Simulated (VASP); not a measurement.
# Li3Pd2 in VASP: relaxation of the atoms with PBE+D3(BJ)

Aim: the relaxation of the atoms of Li3Pd2 with PBE+D3(BJ).

All numbers are computed with VASP 6.6.1; they aren't measurements. Logs are shortened: lines on timing, memory, paths and dates and some standing lists are left out, and cuts for length are marked.

**1. The cell of the first run**

The cell holds a slab with vacuum, 5 atoms: a = 2.767 Å, b = 2.767 Å, c = 23.298 Å, α = 90.00°, β = 90.00°, γ = 120.00°.

**2. Relaxation of the atoms, PBE+D3(BJ) (the (0 0 1) slab of LiPd, cut from the database cell, not relaxed)**

Contents of INCAR:

```
PREC     = Accurate       # precision mode
ENCUT    = 520            # plane-wave cutoff, eV
EDIFF    = 1E-7           # SCF threshold, eV
ISMEAR   = 0              # smearing method
SIGMA    = 0.05           # smearing width, eV
LREAL    = False          # projectors in reciprocal space
LASPH    = True           # aspherical terms in the spheres
NELM     = 60             # most SCF steps
ALGO     = Normal         # electronic algorithm
ISIF     = 2              # what is computed and relaxed
LWAVE    = False          # write WAVECAR
LCHARG   = False          # write CHGCAR
LDIPOL   = True         
IDIPOL   = 3            
DIPOL    = 0.5 0.5 0.500
GGA      = PE             # functional
IVDW     = 12             # dispersion correction
IBRION   = 2              # ionic algorithm
NSW      = 40             # ionic steps
EDIFFG   = -0.01          # ionic threshold
```

Contents of KPOINTS:

```
regular mesh
0
Gamma
  11 11 1
```

Contents of POSCAR:

```
Li3Pd2
1.0
    2.7669990074      0.0000000000      0.0000000000
   -1.3834995037      2.3962914327      0.0000000000
    0.0000000000      0.0000000000     23.2980000000
Li Pd
3 2
Selective dynamics
Direct
    0.6666666667      0.3333333334      0.3219160443  F F F
    0.6666666667      0.3333333334      0.5000000000  T T T
    0.6666666667      0.3333333334      0.6780839557  T T T
    0.0000000000      0.0000000000      0.4109580221  F F F
    0.0000000000      0.0000000000      0.5890419779  T T T
```

Potentials or basis: VASP PAW PBE potentials, release 64 (Li_sv, Pd).

Run with:

```console
> cat potpaw_PBE.64/Li_sv/POTCAR potpaw_PBE.64/Pd/POTCAR > POTCAR
> mpirun -np 1 vasp_std > vasp.out
```

OUTCAR:

```text
PREC = Accurate
   ENCUT = 520
   EDIFF = 1E-7
   ISMEAR = 0
   LREAL = False
   LASPH = True
   NELM = 60
   ISIF = 2
   GGA = PE
   IVDW = 12
   IBRION = 2
   NSW = 40
   EDIFFG = -0.01
 IVDW          = 12

 ion  position               nearest neighbor table
   1  0.667  0.333  0.322-   4 2.62   4 2.62   4 2.62
   2  0.667  0.333  0.500-   4 2.62   5 2.62   4 2.62   5 2.62   4 2.62   5 2.62
   3  0.667  0.333  0.678-   5 2.62   5 2.62   5 2.62
   4  0.000  0.000  0.411-   1 2.62   1 2.62   1 2.62   2 2.62   2 2.62   2 2.62
   5  0.000  0.000  0.589-   3 2.62   3 2.62   3 2.62   2 2.62   2 2.62   2 2.62

  LATTYP: Found a hexagonal cell.
 ALAT       =     2.7669990074
 C/A-ratio  =     8.4199524242

  Lattice vectors:

 A1 = (   2.7669990074,   0.0000000000,   0.0000000000)
 A2 = (  -1.3834995037,   2.3962914327,   0.0000000000)
 A3 = (   0.0000000000,   0.0000000000,  23.2980000000)

Analysis of symmetry for initial positions (statically):
=====================================================================
 Subroutine PRICEL returns:
 Original cell was already a primitive cell.

 Routine SETGRP: Setting up the symmetry group for a
 hexagonal supercell.

 Subroutine GETGRP returns: Found 12 space group operations
 (whereof 12 operations were pure point group operations)
 out of a pool of 24 trial point group operations.

The static configuration has the point symmetry D_3h.

Analysis of symmetry for dynamics (positions and initial velocities):
=====================================================================
 Subroutine PRICEL returns:
 Original cell was already a primitive cell.

 Routine SETGRP: Setting up the symmetry group for a
 hexagonal supercell.

 Subroutine GETGRP returns: Found 12 space group operations
 (whereof 12 operations were pure point group operations)
 out of a pool of 24 trial point group operations.

The dynamic configuration has the point symmetry D_3h.

Analysis of constrained symmetry for selective dynamics:
=====================================================================
 Subroutine PRICEL returns:
 Original cell was already a primitive cell.

 Routine SETGRP: Setting up the symmetry group for a
 hexagonal supercell.

 Subroutine GETGRP returns: Found  6 space group operations
 (whereof  6 operations were pure point group operations)
 out of a pool of 24 trial point group operations.

The constrained configuration has the point symmetry C_3v.

[... 136 lines left out ...]

 number of electron      29.0000009 magnetization

 Free energy of the ion-electron system (eV)
  ---------------------------------------------------
  ext. energy  EPLUGINS =         0.00000000
  ---------------------------------------------------
  free energy    TOTEN  =       -17.35974775 eV

  energy without entropy =      -17.35604826  energy(sigma->0) =      -17.35789800

------------------------ aborting loop because EDIFF is reached ----------------------------------------

 Edisp (eV)   -1.61671

 E8    (eV) :    -0.7196
[... 114 lines left out ...]
  FREE ENERGIE OF THE ION-ELECTRON SYSTEM (eV)
  ---------------------------------------------------
  free  energy   TOTEN  =       -18.9937966599 eV

  energy  without entropy=      -18.9912173864  energy(sigma->0) =      -18.99250702

 dipolmoment           0.000000      0.000000      0.000067 electrons x Angstroem

[... ionic steps 4 to 11 ...]

--------------------------------------- Ionic step       12  -------------------------------------------

 number of electron      29.0000007 magnetization

------------------------ aborting loop because EDIFF is reached ----------------------------------------
[... 40 lines left out ...]
 number of electron      29.0000009 magnetization

------------------------ aborting loop because EDIFF is reached ----------------------------------------

 vacuum level on the upper side and lower side of the slab       (xc-potential included)        -0.106        -0.031

 Edisp (eV)   -1.64499

 E8    (eV) :    -0.7330

  FORCE on cell =-STRESS in cart. coord.  units (eV):
  Direction    XX          YY          ZZ          XY          YZ          ZX
  --------------------------------------------------------------------------------------
  -------------------------------------------------------------------------------------
  Total       0.88916     0.88916    -0.79810     0.00000     0.00000     0.00000
  in kB       9.22200     9.22200    -8.27757     0.00000     0.00000     0.00000
  external pressure =        3.39 kB  Pullay stress =        0.00 kB
[... 26 lines left out ...]
--------------------------------------- Ionic step       14  -------------------------------------------

 number of electron      29.0000010 magnetization

 dipolmoment           0.000000      0.000000     -0.003820 electrons x Angstroem

 Free energy of the ion-electron system (eV)
  ---------------------------------------------------
  ext. energy  EPLUGINS =         0.00000000
  ---------------------------------------------------
  free energy    TOTEN  =       -17.36098206 eV

  energy without entropy =      -17.35892808  energy(sigma->0) =      -17.35995507

 E-fermi :   0.6474     XC(G=0):  -5.3706

 val. band max:        0.5505131499   @ k =   0.4545   0.0000   0.0000
 cond. band min:       0.6759063598   @ k =   0.1818   0.0909   0.0000
 fundamental gap:      0.1253932098
 Fermi energy:         0.6473746002

 k-point     1 :       0.0000    0.0000    0.0000
  band No.  band energies     occupation
      1     -45.9468      2.00000
      2     -45.8529      2.00000
      3     -45.0527      2.00000
      4      -5.3638      2.00000
      5      -5.1143      2.00000
      6      -3.3222      2.00000
[... 325 lines left out ...]
     17       4.4365      0.00000
     18       4.4958      0.00000

------------------------ aborting loop because EDIFF is reached ----------------------------------------

 vacuum level on the upper side and lower side of the slab       (xc-potential included)        -0.059         0.003

 Edisp (eV)   -1.64539

 E8    (eV) :    -0.7332

  FORCE on cell =-STRESS in cart. coord.  units (eV):
  Direction    XX          YY          ZZ          XY          YZ          ZX
  --------------------------------------------------------------------------------------
  -------------------------------------------------------------------------------------
  Total       0.89252     0.89252    -0.78039     0.00000     0.00000    -0.00000
  in kB       9.25680     9.25680    -8.09382     0.00000     0.00000    -0.00000
  external pressure =        3.47 kB  Pullay stress =        0.00 kB
[... 20 lines left out ...]
  FREE ENERGIE OF THE ION-ELECTRON SYSTEM (eV)
  ---------------------------------------------------
  free  energy   TOTEN  =       -19.0063708805 eV

  energy  without entropy=      -19.0043169063  energy(sigma->0) =      -19.00534389

 reached required accuracy - stopping structural energy minimisation

 vacuum level on the upper side and lower side of the slab         4.157         4.192
```

It took 11 min on 1 thread of Intel Xeon Platinum 8259CL at 2.50GHz (Skylake/Cascade Lake), shared host; peak memory 0.35 GiB.

Results:

```yaml
Free_energy: -19.0064 eV
Energy_gained_by_relaxing: 6.0 meV/atom
Ionic_steps: 14
Dispersion_energy_per_atom: -0.329 eV
```

Step by step:
```csv
step,energy change (eV),largest force (eV/Å),pressure (GPa)
1,0.0000,0.3444,-0.35
2,-0.0072,0.3440,-0.29
3,-0.0173,0.3411,-0.09
4,-0.0174,0.3409,-0.09
5,-0.0191,0.3425,-0.06
6,-0.0217,0.3466,0.03
7,-0.0235,0.3457,0.05
8,-0.0272,0.3424,0.12
9,-0.0259,0.3972,0.28
10,-0.0281,0.3387,0.18
11,-0.0294,0.3337,0.26
12,-0.0296,0.3456,0.31
13,-0.0299,0.3332,0.34
14,-0.0299,0.3333,0.35
```

Final structure:
```
Li Pd
1.0
     2.76700    0.00000    0.00000
    -1.38350    2.39629    0.00000
     0.00000    0.00000   23.29800
Li Pd
3 2
Direct
  0.66667 0.33333 0.32192
  0.66667 0.33333 0.49768
  0.66667 0.33333 0.66886
  0.00000 0.00000 0.41096
  0.00000 0.00000 0.58539
```

Caveat: the cutoff is under 1.25 times the usual one of these potentials, so pressure, stress and relaxed cells hold a basis-set (Pulay) error; the bands computed are all filled at some k points, so no gap is given.
